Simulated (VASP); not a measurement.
# Ru (P6_3/mmc) in VASP: a series of runs, part 2 of 2

VASP 6.6.1. The steps go on from the part before.

## Step 3: Relaxation of shape and atoms at fixed volume, PBEsol (13.07 Å³/atom)

INCAR reads:

```
SYSTEM = Ru
PREC = Accurate ; ENCUT = 600
EDIFF = 1E-6 ; ISMEAR = -1
SIGMA = 0.15 ; LREAL = .FALSE.
LASPH = .TRUE. ; NELM = 100
ALGO = Fast ; ISIF = 4
LWAVE = .FALSE. ; LCHARG = .FALSE.
GGA = PS ; IBRION = 2
NSW = 80 ; EDIFFG = -0.001
```

KPOINTS reads:

```
Automatic mesh
0
G
  18 18 10
  0 0 0
```

POSCAR reads:

```
Ru
1.0
    2.6736271139      0.0000000000      0.0000000000
   -1.3368135570      2.3154290009      0.0000000000
    0.0000000000      0.0000000000      4.2232078838
Ru
2
Direct
    0.3333333333      0.6666666667      0.2500000000
    0.6666666667      0.3333333333      0.7500000000
```

Potentials or basis: VASP PAW PBE potentials, release 64 (Ru_pv).

Run with:

```bash
cat potpaw_PBE.64/Ru_pv/POTCAR > POTCAR
mpirun -np 1 vasp_std > vasp.out
```

OUTCAR:

```text
SYSTEM = Ru
   PREC = Accurate
   ENCUT = 600
   EDIFF = 1E-6
   ISMEAR = -1
   LREAL = .FALSE.
   LASPH = .TRUE.
   NELM = 100
   ISIF = 4
   GGA = PS
   IBRION = 2
   NSW = 80
   EDIFFG = -0.001

 ion  position               nearest neighbor table
   1  0.333  0.667  0.250-   2 2.62   2 2.62   2 2.62   2 2.62   2 2.62   2 2.62
   2  0.667  0.333  0.750-   1 2.62   1 2.62   1 2.62   1 2.62   1 2.62   1 2.62

  LATTYP: Found a hexagonal cell.
 ALAT       =     2.6736271139
 C/A-ratio  =     1.5795799877

  Lattice vectors:

 A1 = (   2.6736271139,   0.0000000000,   0.0000000000)
 A2 = (  -1.3368135570,   2.3154290009,   0.0000000000)
 A3 = (   0.0000000000,   0.0000000000,   4.2232078838)

Analysis of symmetry for initial positions (statically):
[... 358 lines left out ...]

 number of electron      27.9999993 magnetization

 Free energy of the ion-electron system (eV)
  ---------------------------------------------------
  ext. energy  EPLUGINS =         0.00000000
  ---------------------------------------------------
  free energy    TOTEN  =       -20.38962433 eV

  energy without entropy =      -20.27285178  energy(sigma->0) =      -20.33123806

 E-fermi :  13.4189     XC(G=0): -14.5159

 val. band max:       13.4058592051   @ k =   0.4444   0.1111   0.5000
 cond. band min:      13.4225193765   @ k =   0.2222   0.1111   0.1000
 fundamental gap:      0.0166601714
 Fermi energy:        13.4189051587

 k-point     1 :       0.0000    0.0000    0.0000
  band No.  band energies     occupation
      1     -30.3474      2.00000
      2     -29.2830      2.00000
      3     -29.2830      2.00000
      4     -29.0897      2.00000
      5     -29.0897      2.00000
      6     -29.0424      2.00000
[... 481 lines left out ...]
      5     -29.3733      2.00000
      6     -29.2857      2.00000
[... 10 lines left out ...]
     17      17.3524      0.00000
     18      21.1042      0.00000

 [... further k-points ...]
[... 5 lines left out ...]
  --------------------------------------------------------------------------------------
  -------------------------------------------------------------------------------------
  Total        1.1820854      1.1820854      1.1815330     -0.0000000      0.0000000      0.0000000
  in kB       72.4410362     72.4410362     72.4071881     -0.0000000      0.0000000      0.0000000
  external PRESSURE =      72.4297535 kB  Pullay stress =       0.0000000 kB
[... 17 lines left out ...]
  FREE ENERGIE OF THE ION-ELECTRON SYSTEM (eV)
  ---------------------------------------------------
  free  energy   TOTEN  =       -20.3896243312 eV

  energy  without entropy=      -20.2728517816  energy(sigma->0) =      -20.33123806

 reached required accuracy - stopping structural energy minimisation
```

CONTCAR:

```text
Ru
   1.00000000000000
     2.6728005737008269   -0.0000000000042863    0.0000000000000000
    -1.3364002869041101    2.3147131960947407   -0.0000000000000000
     0.0000000000000000    0.0000000000000000    4.2258202678594268
  Ru
     2
Direct
     0.3333333332999970    0.6666666667000030    0.2500000000000000
     0.6666666667000030    0.3333333332999970    0.7500000000000000

  0.00000000E+00  0.00000000E+00  0.00000000E+00
  0.00000000E+00  0.00000000E+00  0.00000000E+00
```

Wall time 5.7 min (1 thread of AMD EPYC 9R45 (Zen 5), shared host); peak memory 0.21 GiB.

What came out:

```yaml
Free_energy: -20.3896 eV
Energy_gained_by_relaxing: 0.0 meV/atom
Ionic_steps: 29
Pressure_after_relaxing: 7.2 GPa
Band_gap_on_the_k_mesh: zero (bands 14 and 15 overlap by 3.32 eV)
```

Final structure:
```
CELL_PARAMETERS angstrom
2.67280 0.00000 0.00000
-1.33640 2.31471 0.00000
0.00000 0.00000 4.22582
ATOMIC_POSITIONS crystal
Ru 0.33333 0.66667 0.25000
Ru 0.66667 0.33333 0.75000
```

Levels at points of the mesh, in eV from the Fermi level:
| k point | band 12 | band 13 | band 14 | band 15 | band 16 | band 17 |
| --- | --- | --- | --- | --- | --- | --- |
| (0.00, 0.00, 0.00) | -2.04 | -2.04 | -1.49 | -1.49 | 1.25 | 1.25 |
| (0.50, 0.00, 0.00) | -1.91 | -1.61 | 1.52 | 1.97 | 2.06 | 4.26 |
| (0.00, 0.00, 0.50) | -2.95 | -2.87 | -2.87 | 0.58 | 0.58 | 0.58 |
| (0.50, 0.00, 0.50) | -1.14 | 0.44 | 0.44 | 1.79 | 1.79 | 3.51 |

Caveat: the highest band is partly filled, so the run has too few bands; the PAW data sets were made with another functional, which shifts forces and pressure a little.

## Step 4: Relaxation of cell and atoms, PBEsol, target pressure 8 GPa, at which the enthalpy is minimised

This run uses another cell than the first one, of 13.23 Å³/atom.

INCAR reads:

```
PREC = Accurate
ENCUT = 600
EDIFF = 1E-6
ISMEAR = -1
SIGMA = 0.15
LREAL = F
LASPH = T
NELM = 100
ALGO = Fast
ISIF = 3
LWAVE = F
LCHARG = F
GGA = PS
IBRION = 2
NSW = 80
EDIFFG = -0.001
PSTRESS = 80.0
```

KPOINTS reads:

```
regular mesh
0
Gamma
  18 18 10
```

POSCAR reads:

```
Ru
1.0
    2.6836840487      0.0000000000      0.0000000000
   -1.3418420243      2.3241385619      0.0000000000
    0.0000000000      0.0000000000      4.2406797170
Ru
2
Direct
    0.3333333333      0.6666666667      0.2500000000
    0.6666666667      0.3333333333      0.7500000000
```

Run with:

```bash
cat potpaw_PBE.64/Ru_pv/POTCAR > POTCAR
mpirun -np 1 vasp_std > vasp.out
```

It took 5.8 min on 1 thread of AMD EPYC 9R45 (Zen 5), shared host; peak memory 0.22 GiB.

The run converged. Its results:

* Free energy: -20.3876 eV
* Relaxed volume: 13.05 Å³/atom
* Relaxed cell: a = 2.671 Å, b = 2.671 Å, c = 4.223 Å, α = 90.00°, β = 90.00°, γ = 120.00°
* Space group after relaxing (to 0.1 Å): P6_3/mmc (No. 194)
* Energy change on relaxing (the run minimises the enthalpy): +6.0 meV/atom
* Ionic steps: 14
* Pressure after relaxing: 8.0 GPa
* Band gap on the k mesh: zero (bands 14 and 15 overlap by 3.33 eV)

The path:
```csv
step,energy change (eV),largest force (eV/Å),pressure (GPa),volume (Å³)
1,0.0000,0.0000,2.90,26.45
2,0.1484,0.0000,28.23,24.87
3,0.0114,0.0000,7.84,26.11
4,0.0119,0.0000,7.96,26.10
5,0.0122,0.0000,8.05,26.09
6,0.0123,0.0000,8.04,26.09
7,0.0122,0.0000,8.05,26.09
8,0.0122,0.0000,8.04,26.09
9,0.0122,0.0000,8.04,26.09
10,0.0122,0.0000,8.04,26.09
11,0.0122,0.0000,8.04,26.09
12,0.0118,0.0000,7.99,26.10
13,0.0119,0.0000,7.93,26.10
14,0.0121,0.0000,8.00,26.09
```

Final structure:
```xyz
2
Lattice="2.6710 0.0000 0.0000 -1.3355 2.3132 0.0000 0.0000 0.0000 4.2232" Properties=species:S:1:pos:R:3 pbc="T T T"
Ru    0.0000    1.5421    1.0558
Ru    1.3355    0.7711    3.1674
```

Levels at points of the mesh, in eV from the Fermi level:
```tsv
k point	band 11	band 12	band 13	band 14	band 15	band 16	band 17	band 18
(0.00, 0.00, 0.00)	-2.58	-2.05	-2.05	-1.49	-1.49	1.26	1.26	1.28
(0.50, 0.00, 0.00)	-2.20	-1.91	-1.62	1.53	1.98	2.06	4.27	6.38
(0.00, 0.00, 0.50)	-2.96	-2.96	-2.88	-2.88	0.58	0.58	0.58	0.58
(0.50, 0.00, 0.50)	-1.14	-1.14	0.45	0.45	1.80	1.80	3.52	3.52
```

Caveat: the cell is relaxed towards a set pressure, so the run minimises the enthalpy, not the energy; the highest band is partly filled, so the run has too few bands; the PAW data sets were made with another functional, which shifts forces and pressure a little.

## Step 5: Relaxation of cell and atoms, PBEsol

This run uses another cell than the first one, of 13.32 Å³/atom.

INCAR reads:

```
PREC = Accurate ; ENCUT = 600
EDIFF = 1E-6 ; ISMEAR = -1
SIGMA = 0.15 ; LREAL = F
LASPH = T ; NELM = 60
ALGO = Fast ; ISIF = 3
LWAVE = F ; LCHARG = F
GGA = PS ; IBRION = 2
NSW = 80 ; EDIFFG = -0.001
```

KPOINTS reads:

```
Automatic mesh
0
Gamma
  18 18 10
```

POSCAR reads:

```
Ru
1.0
    2.6895240002      0.0000000000      0.0000000000
   -1.3447620001      2.3291961083      0.0000000000
    0.0000000000      0.0000000000      4.2519209500
Ru
2
Direct
    0.3333333333      0.6666666667      0.2500000000
    0.6666666667      0.3333333333      0.7500000000
```

Potentials or basis: VASP PAW PBE potentials, release 64 (Ru_pv).

Run with:

```bash
cat potpaw_PBE.64/Ru_pv/POTCAR > POTCAR
mpirun -np 1 vasp_std > vasp.out
```

OUTCAR:

```text
PREC = Accurate
   ENCUT = 600
   EDIFF = 1E-6
   ISMEAR = -1
   LREAL = F
   LASPH = T
   NELM = 60
   ISIF = 3
   GGA = PS
   IBRION = 2
   NSW = 80
   EDIFFG = -0.001

 ion  position               nearest neighbor table
   1  0.333  0.667  0.250-   2 2.63   2 2.63   2 2.63   2 2.63   2 2.63   2 2.63
   2  0.667  0.333  0.750-   1 2.63   1 2.63   1 2.63   1 2.63   1 2.63   1 2.63

  LATTYP: Found a hexagonal cell.
 ALAT       =     2.6895240002
 C/A-ratio  =     1.5809195046

  Lattice vectors:

 A1 = (   2.6895240002,   0.0000000000,   0.0000000000)
 A2 = (  -1.3447620001,   2.3291961083,   0.0000000000)
 A3 = (   0.0000000000,   0.0000000000,   4.2519209500)

Analysis of symmetry for initial positions (statically):
=====================================================================
 Subroutine PRICEL returns:
 Original cell was already a primitive cell.

 Routine SETGRP: Setting up the symmetry group for a
 hexagonal supercell.

 Subroutine GETGRP returns: Found 24 space group operations
 (whereof 12 operations were pure point group operations)
 out of a pool of 24 trial point group operations.

The static configuration has the point symmetry D_3d.
 The point group associated with its full space group is D_6h.

Analysis of symmetry for dynamics (positions and initial velocities):
[... 263 lines left out ...]
  ---------------------------------------------------
  free  energy   TOTEN  =       -20.4018716064 eV

  energy  without entropy=      -20.2812252349  energy(sigma->0) =      -20.34154842

[... ionic steps 4 to 21 ...]

--------------------------------------- Ionic step       22  -------------------------------------------

 number of electron      27.9999996 magnetization

------------------------ aborting loop because EDIFF is reached ----------------------------------------
[... 67 lines left out ...]
--------------------------------------- Ionic step       24  -------------------------------------------

 number of electron      27.9999996 magnetization

 Free energy of the ion-electron system (eV)
  ---------------------------------------------------
  ext. energy  EPLUGINS =         0.00000000
  ---------------------------------------------------
  free energy    TOTEN  =       -20.40187768 eV

  energy without entropy =      -20.28127413  energy(sigma->0) =      -20.34157591

 E-fermi :  13.0437     XC(G=0): -14.3913

 val. band max:       13.0241891157   @ k =   0.1667   0.1111   0.3000
 cond. band min:      13.0460605952   @ k =   0.2222   0.1111   0.1000
 fundamental gap:      0.0218714795
 Fermi energy:        13.0436719213

 k-point     1 :       0.0000    0.0000    0.0000
  band No.  band energies     occupation
      1     -30.6410      2.00000
      2     -29.6437      2.00000
      3     -29.6437      2.00000
      4     -29.4611      2.00000
      5     -29.4611      2.00000
      6     -29.4162      2.00000
[... 481 lines left out ...]
      5     -29.7275      2.00000
      6     -29.6441      2.00000
[... 10 lines left out ...]
     17      16.8637      0.00000
     18      20.5501      0.00000

 [... further k-points ...]
[... 5 lines left out ...]
  --------------------------------------------------------------------------------------
  -------------------------------------------------------------------------------------
  Total        0.0016400      0.0016400     -0.0012183      0.0000000      0.0000000      0.0000000
  in kB        0.0985178      0.0985178     -0.0731825      0.0000000      0.0000000      0.0000000
  external PRESSURE =       0.0412844 kB  Pullay stress =       0.0000000 kB
[... 17 lines left out ...]
  FREE ENERGIE OF THE ION-ELECTRON SYSTEM (eV)
  ---------------------------------------------------
  free  energy   TOTEN  =       -20.4018776820 eV

  energy  without entropy=      -20.2812741286  energy(sigma->0) =      -20.34157591

 reached required accuracy - stopping structural energy minimisation
```

CONTCAR:

```text
Ru
   1.00000000000000
     2.6913844244244429   -0.0000000000000000   -0.0000000000000000
    -1.3456922122122215    2.3308072829402646    0.0000000000000000
     0.0000000000000000    0.0000000000000000    4.2516608669914948
  Ru
     2
Direct
     0.3333333332999970    0.6666666667000030    0.2500000000000000
     0.6666666667000030    0.3333333332999970    0.7500000000000000

  0.00000000E+00  0.00000000E+00  0.00000000E+00
  0.00000000E+00  0.00000000E+00  0.00000000E+00
```

Wall time 6.4 min (1 thread of AMD EPYC 9R45 (Zen 5), shared host); peak memory 0.21 GiB.

Results:

* Free energy: -20.4019 eV
* Relaxed volume: 13.34 Å³/atom
* Relaxed cell: a = 2.691 Å, b = 2.691 Å, c = 4.252 Å, α = 90.00°, β = 90.00°, γ = 120.00°
* Space group after relaxing (to 0.1 Å): P6_3/mmc (No. 194)
* Energy gained by relaxing: 0.0 meV/atom
* Ionic steps: 24
* Pressure after relaxing: 0.0 GPa
* Band gap on the k mesh: zero (bands 14 and 15 overlap by 3.21 eV)

Final structure:
```yaml
crystal:
  lattice:
    - [2.69138, 0.00000, 0.00000]
    - [-1.34569, 2.33081, 0.00000]
    - [0.00000, 0.00000, 4.25166]
  atoms:
    - { symbol: Ru, position: [0.33333, 0.66667, 0.25000] }
    - { symbol: Ru, position: [0.66667, 0.33333, 0.75000] }
```

Caveat: the highest band is partly filled, so the run has too few bands; the PAW data sets were made with another functional, which shifts forces and pressure a little.

## Step 6: Overview

```csv
task,cell,gap on the mesh (eV),pressure (GPa)
relaxation of cell and atoms,"relaxed to 15 GPa from a = 2.671, b = 2.671, c = 4.223 Å, angles 90.0, 90.0, 120.0°, 2 atoms",none,15.0
relaxation of shape and atoms at fixed volume,"relaxed from a = 2.674, b = 2.674, c = 4.223 Å, angles 90.0, 90.0, 120.0°, 2 atoms",none,7.2
relaxation of cell and atoms,"relaxed to 8 GPa from a = 2.684, b = 2.684, c = 4.241 Å, angles 90.0, 90.0, 120.0°, 2 atoms",none,8.0
relaxation of cell and atoms,"relaxed from a = 2.690, b = 2.690, c = 4.252 Å, angles 90.0, 90.0, 120.0°, 2 atoms",none,0.0
```

Alike in all rows: level PBEsol; potentials or basis VASP PAW PBE potentials, release 64 (Ru_pv); no spin polarisation; k mesh 18 × 18 × 10; cutoff (eV) 600; smearing fermi-dirac 0.15 eV.

Caveats: the highest band is partly filled, so the run has too few bands; the PAW data sets were made with another functional, which shifts forces and pressure a little; the cell is relaxed towards a set pressure, so the run minimises the enthalpy, not the energy (at least some runs).

Total energies depend on the potentials used, so only differences within one code and one set of settings carry meaning.

The gap in the log of VASP goes by the Fermi energy; the results here count the filled bands.